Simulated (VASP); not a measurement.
# MgSe (rock salt): computed properties

Calculation: r2SCAN meta-GGA, VASP's PBE PAW potentials (set 64) (plane waves; VASP).

For MgSe, the space group is Fm-3m (225), the cell is a = 5.465 Å, b = 5.465 Å, c = 5.465 Å, α = 90.00°, β = 90.00°, γ = 90.00° and the volume per atom is 20.40 Å³/atom. The band gap (over mesh and band path) is 2.45 eV. The smallest direct gap (over mesh and band path) comes out as 3.44 eV, the band-edge character without spin-orbit coupling is indirect, Γ to X and the band gap with spin-orbit coupling comes out as 2.31 eV. The density is 4.20 g/cm³.

MgSe is modelled in the cubic space group Fm-3m (No. 225), the rock salt structure, Pearson symbol cF8. Conventional cell: a = b = c = 5.465 Å, α = β = γ = 90.00°. Mg on 4a has 6 Se at 2.732 Å (octahedral). Se on 4b is surrounded by 6 Mg at 2.732 Å (octahedral). (Neighbours: up to the widest gap in distance over summed covalent radii, below 1.35, at either atom; cation-cation and far metal-metal contacts left out.)
(The calculation used a cell of 2 atoms; values per cell refer to that cell.)

Measured: a 5.460 Å (computed value off by +0.1 %), as given by M J Lucero et al., Journal of Physics Condensed Matter (2012), arXiv:1111.4515. The calculation is for a static lattice, while the measured a holds thermal and zero-point effects, which are part of the difference.

The compound is MgSe in the rock salt structure. It was relaxed first. Symmetry was kept, so distortions that lower it aren't found.
